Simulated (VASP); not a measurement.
# SiTe2 (P-3m1) in VASP: a series of runs, part 2 of 2

VASP 6.6.1. The steps go on from the part before.

### Step 3. Single point, r2SCAN

This run uses another cell than the first one, of 30.99 Å³/atom.

The input, POSCAR:

```
SiTe2
1.0
    3.8627842383      0.0000000000      0.0000000000
   -1.9313921242      3.3452692830      0.0000000000
    0.0000000000      0.0000000000      7.1951576265
Si Te
1 2
Direct
    0.0000000000      0.0000000000      0.0000000000
    0.3333333333      0.6666666667      0.7734084000
    0.6666666667      0.3333333333      0.2265916000
```

The input, INCAR.step1:

```
SYSTEM = SiTe2
PREC = Accurate
ENCUT = 520
ISMEAR = -1
SIGMA = 0.05
LREAL = .FALSE.
LASPH = .TRUE.
NELM = 60
NBANDS = 15
GGA = PE
ALGO = Normal
EDIFF = 1E-4
LWAVE = .TRUE.
LCHARG = .FALSE.
```

The input, INCAR.step2:

```
SYSTEM = SiTe2
PREC = Accurate
ENCUT = 520
EDIFF = 1E-7
ISMEAR = -1
SIGMA = 0.05
LREAL = .FALSE.
LASPH = .TRUE.
NELM = 60
ALGO = Normal
ISIF = 2
LWAVE = .FALSE.
LCHARG = .FALSE.
METAGGA = R2SCAN
LMIXTAU = .TRUE.
NBANDS = 15
ISTART = 1
```

The input, KPOINTS:

```
Automatic mesh
0
G
  5 5 3
  0 0 0
```

Potentials or basis: VASP PAW PBE potentials, release 64 (Si, Te).

Launch:

```
cat potpaw_PBE.64/Si/POTCAR potpaw_PBE.64/Te/POTCAR > POTCAR
cp INCAR.step1 INCAR
mpirun -np 1 vasp_std > vasp.out
cp INCAR.step2 INCAR
mpirun -np 1 vasp_std > vasp.out
```

OUTCAR:

```text
SYSTEM = SiTe2
   PREC = Accurate
   ENCUT = 520
   EDIFF = 1E-7
   ISMEAR = -1
   LREAL = .FALSE.
   LASPH = .TRUE.
   NELM = 60
   ISIF = 2
   METAGGA = R2SCAN
   ISTART = 1

 ion  position               nearest neighbor table
   1  0.000  0.000  0.000-   3 2.76   2 2.76   3 2.76   2 2.76   3 2.76   2 2.76
   2  0.333  0.667  0.773-   1 2.76   1 2.76   1 2.76
   3  0.667  0.333  0.227-   1 2.76   1 2.76   1 2.76

  LATTYP: Found a hexagonal cell.
 ALAT       =     3.8627842383
 C/A-ratio  =     1.8626869073

  Lattice vectors:

 A1 = (   3.8627842383,   0.0000000000,   0.0000000000)
 A2 = (  -1.9313921242,   3.3452692830,   0.0000000000)
 A3 = (   0.0000000000,   0.0000000000,   7.1951576265)

Analysis of symmetry for initial positions (statically):
=====================================================================
 Subroutine PRICEL returns:
 Original cell was already a primitive cell.

 Routine SETGRP: Setting up the symmetry group for a
 hexagonal supercell.

 Subroutine GETGRP returns: Found 12 space group operations
 (whereof 12 operations were pure point group operations)
 out of a pool of 24 trial point group operations.

The static configuration has the point symmetry D_3d.

Analysis of symmetry for dynamics (positions and initial velocities):
=====================================================================
 Subroutine PRICEL returns:
 Original cell was already a primitive cell.

 Routine SETGRP: Setting up the symmetry group for a
 hexagonal supercell.

 Subroutine GETGRP returns: Found 12 space group operations
 (whereof 12 operations were pure point group operations)
 out of a pool of 24 trial point group operations.

The dynamic configuration has the point symmetry D_3d.

 Subroutine INISYM returns: Found 12 space group operations
 (whereof 12 operations are pure point group operations),
[... 111 lines left out ...]
   LHFCALC =     F    Hartree Fock is set to
   AEXX    =    0.0000 exact exchange contribution
   IVDW    =     0    specifies the selected vdW correction
   LEPSILON=     F    determine dielectric tensor
   LRPA    =     F    only Hartree local field effects (RPA)
 non-spin polarized calculation
  energy-cutoff  :      520.00
  volume of cell :       92.98
 maximum number of plane-waves:      2512
 NGX is ok and might be reduce to    30
   NGX = 15   NGY = 15   NGZ = 27

 number of electron      15.9999998 magnetization

 Free energy of the ion-electron system (eV)
  ---------------------------------------------------
  ext. energy  EPLUGINS =         0.00000000
  ---------------------------------------------------
  free energy    TOTEN  =       -59.39614242 eV

  energy without entropy =      -59.37101432  energy(sigma->0) =      -59.38357837

 E-fermi :   4.8138     XC(G=0):  -9.2118

 val. band max:        4.7944978511   @ k =   0.2000   0.0000   0.3333
 cond. band min:       4.8413042142   @ k =   0.0000   0.2000   0.3333
 fundamental gap:      0.0468063632
 Fermi energy:         4.8137930065

 k-point     1 :       0.0000    0.0000    0.0000
  band No.  band energies     occupation
      1      -8.7955      2.00000
      2      -6.8613      2.00000
      3      -1.5986      2.00000
      4       3.7981      2.00000
      5       4.1370      2.00000
      6       4.1370      2.00000
      7       4.7027      1.80432
      8       4.7027      1.80432
      9       5.8774      0.00000
     10       8.1968      0.00000
     11       8.2103      0.00000
     12       8.2103      0.00000
     13      10.2602      0.00000
     14      11.9442      0.00000
[... 185 lines left out ...]
      2      -6.0705      2.00000
      3      -3.2552      2.00000
      4      -0.1603      2.00000
      5       0.6699      2.00000
      6       1.4517      2.00000
      7       3.4077      2.00000
      8       3.7276      2.00000
      9       5.7052      0.00000
     10       8.5069      0.00000
     11       8.7431      0.00000
     12      10.0559      0.00000
     13      10.3403      0.00000
     14      12.4002      0.00000
     15      13.9887      0.00000

------------------------ aborting loop because EDIFF is reached ----------------------------------------

  FORCE on cell =-STRESS in cart. coord.  units (eV):
  Direction    XX          YY          ZZ          XY          YZ          ZX
  --------------------------------------------------------------------------------------
  -------------------------------------------------------------------------------------
  Total       -1.4962492     -1.4962492     -0.9411356      0.0000000      0.0000000      0.0000000
  in kB      -25.7835470    -25.7835471    -16.2177627      0.0000000      0.0000000      0.0000000
  external PRESSURE =     -22.5949523 kB  Pullay stress =       0.0000000 kB

 VOLUME and BASIS-vectors are now :
 -----------------------------------------------------------------------------
  energy-cutoff  :      520.00
  volume of cell :       92.98
      direct lattice vectors                 reciprocal lattice vectors
     3.862784238  0.000000000  0.000000000     0.258880626  0.149464799  0.000000000
    -1.931392124  3.345269283  0.000000000     0.000000000  0.298929597  0.000000000
     0.000000000  0.000000000  7.195157627     0.000000000  0.000000000  0.138982362

 POSITION                                       TOTAL-FORCE (eV/Angst)
 -----------------------------------------------------------------------------------
      0.00000      0.00000      0.00000         0.000000      0.000000      0.000000
     -0.00000      2.23018      5.56480        -0.000000      0.000000      0.213921
      1.93139      1.11509      1.63036         0.000000      0.000000     -0.213921
 -----------------------------------------------------------------------------------
    total drift:                               -0.000000      0.000000     -0.000000

  FREE ENERGIE OF THE ION-ELECTRON SYSTEM (eV)
  ---------------------------------------------------
  free  energy   TOTEN  =       -59.3961424233 eV

  energy  without entropy=      -59.3710143235  energy(sigma->0) =      -59.38357837
```

OSZICAR.step1:

```text
N       E                     dE             d eps       ncg     rms          rms(c)
DAV:   1     0.545947228518E+02    0.54595E+02   -0.56157E+03   360   0.831E+02
DAV:   2    -0.772746676868E+01   -0.62322E+02   -0.57914E+02   488   0.124E+02
DAV:   3    -0.115318361534E+02   -0.38044E+01   -0.37652E+01   465   0.337E+01
DAV:   4    -0.116103615487E+02   -0.78525E-01   -0.78452E-01   530   0.553E+00
DAV:   5    -0.116108182512E+02   -0.45670E-03   -0.45668E-03   494   0.414E-01    0.816E+00
DAV:   6    -0.115558225413E+02    0.54996E-01   -0.50171E-02   458   0.160E+00    0.449E+00
DAV:   7    -0.115456997235E+02    0.10123E-01   -0.33828E-02   451   0.112E+00    0.698E-01
DAV:   8    -0.115459060422E+02   -0.20632E-03   -0.42914E-03   458   0.419E-01    0.271E-01
DAV:   9    -0.115460133973E+02   -0.10736E-03   -0.44263E-04   465   0.125E-01    0.128E-01
DAV:  10    -0.115460492496E+02   -0.35852E-04   -0.10153E-04   328   0.585E-02
   1 F= -.11546049E+02 E0= -.11534707E+02  d E =-.226853E-01
```

It took 63 s on 1 thread of Intel Xeon Platinum 8488C (Sapphire Rapids), shared host; peak memory 0.23 GiB.

Results:

| Property | Result |
| --- | --- |
| Free energy | -59.3961 eV |
| Pressure | -2.3 GPa |
| Largest force | 0.214 eV/Å |
| Band gap on the k mesh | zero (bands 8 and 9 overlap by 0.35 eV) |

Forces on the atoms (eV/Å):
```
Si   0.000  0.000  0.000
Te   0.000  0.000  0.214
Te   0.000  0.000 -0.214
```

Caveat: the k points lie up to 0.38 Å⁻¹ apart, too coarse for converged energies and pressures of a metal; the PAW data sets were made with another functional, which shifts forces and pressure a little; spin-orbit coupling is left out, which moves the levels of the heavy elements.

### Step 4. Single point, r2SCAN

This run uses another cell than the first one, of 31.73 Å³/atom.

The input, POSCAR:

```
SiTe2
1.0
    3.8932011145      0.0000000000      0.0000000000
   -1.9466005624      3.3716110705      0.0000000000
    0.0000000000      0.0000000000      7.2518147437
Si Te
1 2
Direct
    0.0000000000      0.0000000000      0.0000000000
    0.3333333333      0.6666666667      0.7734084000
    0.6666666667      0.3333333333      0.2265916000
```

The input, INCAR.step1:

```
PREC = Accurate
ENCUT = 520
ISMEAR = -1
SIGMA = 0.05
LREAL = False
LASPH = True
NELM = 100
NBANDS = 15
GGA = PE
ALGO = Normal
EDIFF = 1E-4
LWAVE = True
LCHARG = False
```

The input, INCAR.step2:

```
PREC = Accurate
ENCUT = 520
EDIFF = 1E-6
ISMEAR = -1
SIGMA = 0.05
LREAL = False
LASPH = True
NELM = 100
ALGO = Normal
ISIF = 2
LWAVE = False
LCHARG = True
METAGGA = R2SCAN
LMIXTAU = True
LELF = True
LVHAR = True
NBANDS = 15
ISTART = 1
```

The input, KPOINTS:

```
regular mesh
0
Gamma
  5 5 3
```

Potentials or basis: VASP PAW PBE potentials, release 64 (Si, Te).

Launch:

```
cat potpaw_PBE.64/Si/POTCAR potpaw_PBE.64/Te/POTCAR > POTCAR
cp INCAR.step1 INCAR
mpirun -np 1 vasp_std > vasp.out
cp INCAR.step2 INCAR
mpirun -np 1 vasp_std > vasp.out
```

OUTCAR:

```text
PREC = Accurate
   ENCUT = 520
   EDIFF = 1E-6
   ISMEAR = -1
   LREAL = False
   LASPH = True
   NELM = 100
   ISIF = 2
   METAGGA = R2SCAN
   ISTART = 1

 ion  position               nearest neighbor table
   1  0.000  0.000  0.000-   3 2.78   2 2.78   3 2.78   2 2.78   3 2.78   2 2.78
   2  0.333  0.667  0.773-   1 2.78   1 2.78   1 2.78
   3  0.667  0.333  0.227-   1 2.78   1 2.78   1 2.78

  LATTYP: Found a hexagonal cell.
 ALAT       =     3.8932011145
 C/A-ratio  =     1.8626869074

  Lattice vectors:

 A1 = (   3.8932011145,   0.0000000000,   0.0000000000)
 A2 = (  -1.9466005624,   3.3716110705,   0.0000000000)
 A3 = (   0.0000000000,   0.0000000000,   7.2518147437)

Analysis of symmetry for initial positions (statically):
=====================================================================
 Subroutine PRICEL returns:
 Original cell was already a primitive cell.

 Routine SETGRP: Setting up the symmetry group for a
 hexagonal supercell.

 Subroutine GETGRP returns: Found 12 space group operations
 (whereof 12 operations were pure point group operations)
 out of a pool of 24 trial point group operations.

[... 167 lines left out ...]
      8       4.4501      1.77241
      9       5.5030      0.00000
     10       7.8689      0.00000
     11       7.8991      0.00000
     12       7.8991      0.00000
     13      10.0492      0.00000
     14      11.7107      0.00000
[... 185 lines left out ...]
      2      -6.2609      2.00000
      3      -3.4148      2.00000
      4      -0.2820      2.00000
      5       0.5341      2.00000
      6       1.2755      2.00000
      7       3.1997      2.00000
      8       3.5036      2.00000
      9       5.4076      0.00000
     10       8.2268      0.00000
     11       8.4704      0.00000
     12       9.7135      0.00000
     13      10.1093      0.00000
     14      12.1229      0.00000
     15      13.6768      0.00000

------------------------ aborting loop because EDIFF is reached ----------------------------------------

  FORCE on cell =-STRESS in cart. coord.  units (eV):
  Direction    XX          YY          ZZ          XY          YZ          ZX
  --------------------------------------------------------------------------------------
  -------------------------------------------------------------------------------------
  Total       -2.1409087     -2.1409087     -1.5071845      0.0000000      0.0000000      0.0000000
  in kB      -36.0344354    -36.0344355    -25.3679857      0.0000001      0.0000000      0.0000000
  external PRESSURE =     -32.4789522 kB  Pullay stress =       0.0000000 kB

 VOLUME and BASIS-vectors are now :
 -----------------------------------------------------------------------------
  energy-cutoff  :      520.00
  volume of cell :       95.19
      direct lattice vectors                 reciprocal lattice vectors
     3.893201115  0.000000000  0.000000000     0.256858038  0.148297058  0.000000000
    -1.946600562  3.371611071  0.000000000     0.000000000  0.296594115  0.000000000
     0.000000000  0.000000000  7.251814744     0.000000000  0.000000000  0.137896518

 POSITION                                       TOTAL-FORCE (eV/Angst)
 -----------------------------------------------------------------------------------
      0.00000      0.00000      0.00000         0.000000      0.000000      0.000000
     -0.00000      2.24774      5.60861        -0.000000      0.000000      0.366279
      1.94660      1.12387      1.64320         0.000000     -0.000000     -0.366279
 -----------------------------------------------------------------------------------
    total drift:                               -0.000000      0.000000     -0.000000

  FREE ENERGIE OF THE ION-ELECTRON SYSTEM (eV)
  ---------------------------------------------------
  free  energy   TOTEN  =       -59.3580427610 eV

  energy  without entropy=      -59.3326164446  energy(sigma->0) =      -59.34532960
```

OSZICAR.step1:

```text
N       E                     dE             d eps       ncg     rms          rms(c)
DAV:   1     0.556532123236E+02    0.55653E+02   -0.56296E+03   360   0.833E+02
DAV:   2    -0.783542012264E+01   -0.63489E+02   -0.58378E+02   473   0.127E+02
DAV:   3    -0.114968104951E+02   -0.36614E+01   -0.36267E+01   493   0.326E+01
DAV:   4    -0.115737987635E+02   -0.76988E-01   -0.76954E-01   523   0.538E+00
DAV:   5    -0.115745130472E+02   -0.71428E-03   -0.71427E-03   508   0.479E-01    0.779E+00
DAV:   6    -0.115263240843E+02    0.48189E-01   -0.43406E-02   423   0.148E+00    0.431E+00
DAV:   7    -0.115164650547E+02    0.98590E-02   -0.33063E-02   500   0.110E+00    0.634E-01
DAV:   8    -0.115167506545E+02   -0.28560E-03   -0.40054E-03   423   0.398E-01    0.271E-01
DAV:   9    -0.115168542030E+02   -0.10355E-03   -0.39938E-04   493   0.119E-01    0.127E-01
DAV:  10    -0.115168910981E+02   -0.36895E-04   -0.96090E-05   321   0.572E-02
   1 F= -.11516891E+02 E0= -.11505236E+02  d E =-.233100E-01
```

It took 60 s on 1 thread of Intel Xeon Platinum 8488C (Sapphire Rapids), shared host; peak memory 0.23 GiB.

Results:

```
Free energy            : -59.3580 eV
Pressure               : -3.2 GPa
Largest force          : 0.366 eV/Å
Band gap on the k mesh : zero (bands 8 and 9 overlap by 0.34 eV)
```

Forces on the atoms (eV/Å):
```
Si   0.000  0.000  0.000
Te   0.000  0.000  0.366
Te   0.000  0.000 -0.366
```

Levels at points of the mesh, in eV from the Fermi level:
```tsv
k point	band 5	band 6	band 7	band 8	band 9	band 10	band 11	band 12
(0.00, 0.00, 0.00)	-0.66	-0.66	-0.10	-0.10	0.95	3.32	3.35	3.35
```

Caveat: the k points lie up to 0.37 Å⁻¹ apart, too coarse for converged energies and pressures of a metal; the PAW data sets were made with another functional, which shifts forces and pressure a little; spin-orbit coupling is left out, which moves the levels of the heavy elements.

### Step 5. Single point, r2SCAN

This run uses another cell than the first one, of 32.47 Å³/atom.

The input, POSCAR:

```
SiTe2
1.0
    3.9231499923      0.0000000000      0.0000000000
   -1.9615750013      3.3975475596      0.0000000000
    0.0000000000      0.0000000000      7.3076001263
Si Te
1 2
Direct
    0.0000000000      0.0000000000      0.0000000000
    0.3333333333      0.6666666667      0.7734084000
    0.6666666667      0.3333333333      0.2265916000
```

The input, INCAR.step1:

```
  PREC = Accurate
  ENCUT = 520
  ISMEAR = -1
  SIGMA = 0.05
  LREAL = F
  LASPH = T
  NELM = 60
  NBANDS = 15
  GGA = PE
  ALGO = Normal
  EDIFF = 1E-4
  LWAVE = T
  LCHARG = F
```

The input, INCAR.step2:

```
  PREC = Accurate
  ENCUT = 520
  EDIFF = 1E-6
  ISMEAR = -1
  SIGMA = 0.05
  LREAL = F
  LASPH = T
  NELM = 60
  ALGO = Normal
  ISIF = 2
  LWAVE = F
  LCHARG = F
  METAGGA = R2SCAN
  LMIXTAU = T
  NBANDS = 15
  ISTART = 1
```

The input, KPOINTS:

```
Automatic mesh
0
Gamma
  5 5 3
```

Launch:

```
cat potpaw_PBE.64/Si/POTCAR potpaw_PBE.64/Te/POTCAR > POTCAR
cp INCAR.step1 INCAR
mpirun -np 1 vasp_std > vasp.out
cp INCAR.step2 INCAR
mpirun -np 1 vasp_std > vasp.out
```

It took 70 s on 1 thread of Intel Xeon Platinum 8488C (Sapphire Rapids), shared host; peak memory 0.23 GiB.

It converged, with:

- Free energy: -59.3072 eV
- Pressure: -4.1 GPa
- Largest force: 0.504 eV/Å
- Band gap on the k mesh: zero (bands 8 and 9 overlap by 0.33 eV)

Forces on the atoms (eV/Å):
```
Si   0.000  0.000  0.000
Te   0.000  0.000  0.504
Te   0.000  0.000 -0.504
```

Stress tensor (GPa, compression positive):
```
-4.49  0.00  0.00
 0.00 -4.49  0.00
 0.00  0.00 -3.33
```

Levels at points of the mesh, in eV from the Fermi level:
```csv
k point,band 6,band 7,band 8,band 9,band 10,band 11
"(0.00, 0.00, 0.00)",-0.64,-0.09,-0.09,0.85,3.25,3.30
```

Caveat: the k points lie up to 0.37 Å⁻¹ apart, too coarse for converged energies and pressures of a metal; the PAW data sets were made with another functional, which shifts forces and pressure a little; spin-orbit coupling is left out, which moves the levels of the heavy elements.

### Step 6. Summary

| cell | gap on the mesh (eV) | pressure (GPa) | largest force (eV/Å) |
| --- | --- | --- | --- |
| a = 3.832, b = 3.832, c = 7.138 Å, angles 90.0, 90.0, 120.0°, 3 atoms | none | -1.1 | 0.05 |
| a = 3.863, b = 3.863, c = 7.195 Å, angles 90.0, 90.0, 120.0°, 3 atoms | none | -2.3 | 0.21 |
| a = 3.893, b = 3.893, c = 7.252 Å, angles 90.0, 90.0, 120.0°, 3 atoms | none | -3.2 | 0.37 |
| a = 3.923, b = 3.923, c = 7.308 Å, angles 90.0, 90.0, 120.0°, 3 atoms | none | -4.1 | 0.50 |

Alike in all rows: task single point; level r2SCAN; potentials or basis VASP PAW PBE potentials, release 64 (Si, Te); no spin polarisation; k mesh 5 × 5 × 3; cutoff (eV) 520; smearing fermi-dirac 0.05 eV.

Caveats: all runs use coarse meshes; the PAW data sets were made with another functional, which shifts forces and pressure a little; spin-orbit coupling is left out, which moves the levels of the heavy elements.

Absolute energies hang on the potentials; compare differences alone.
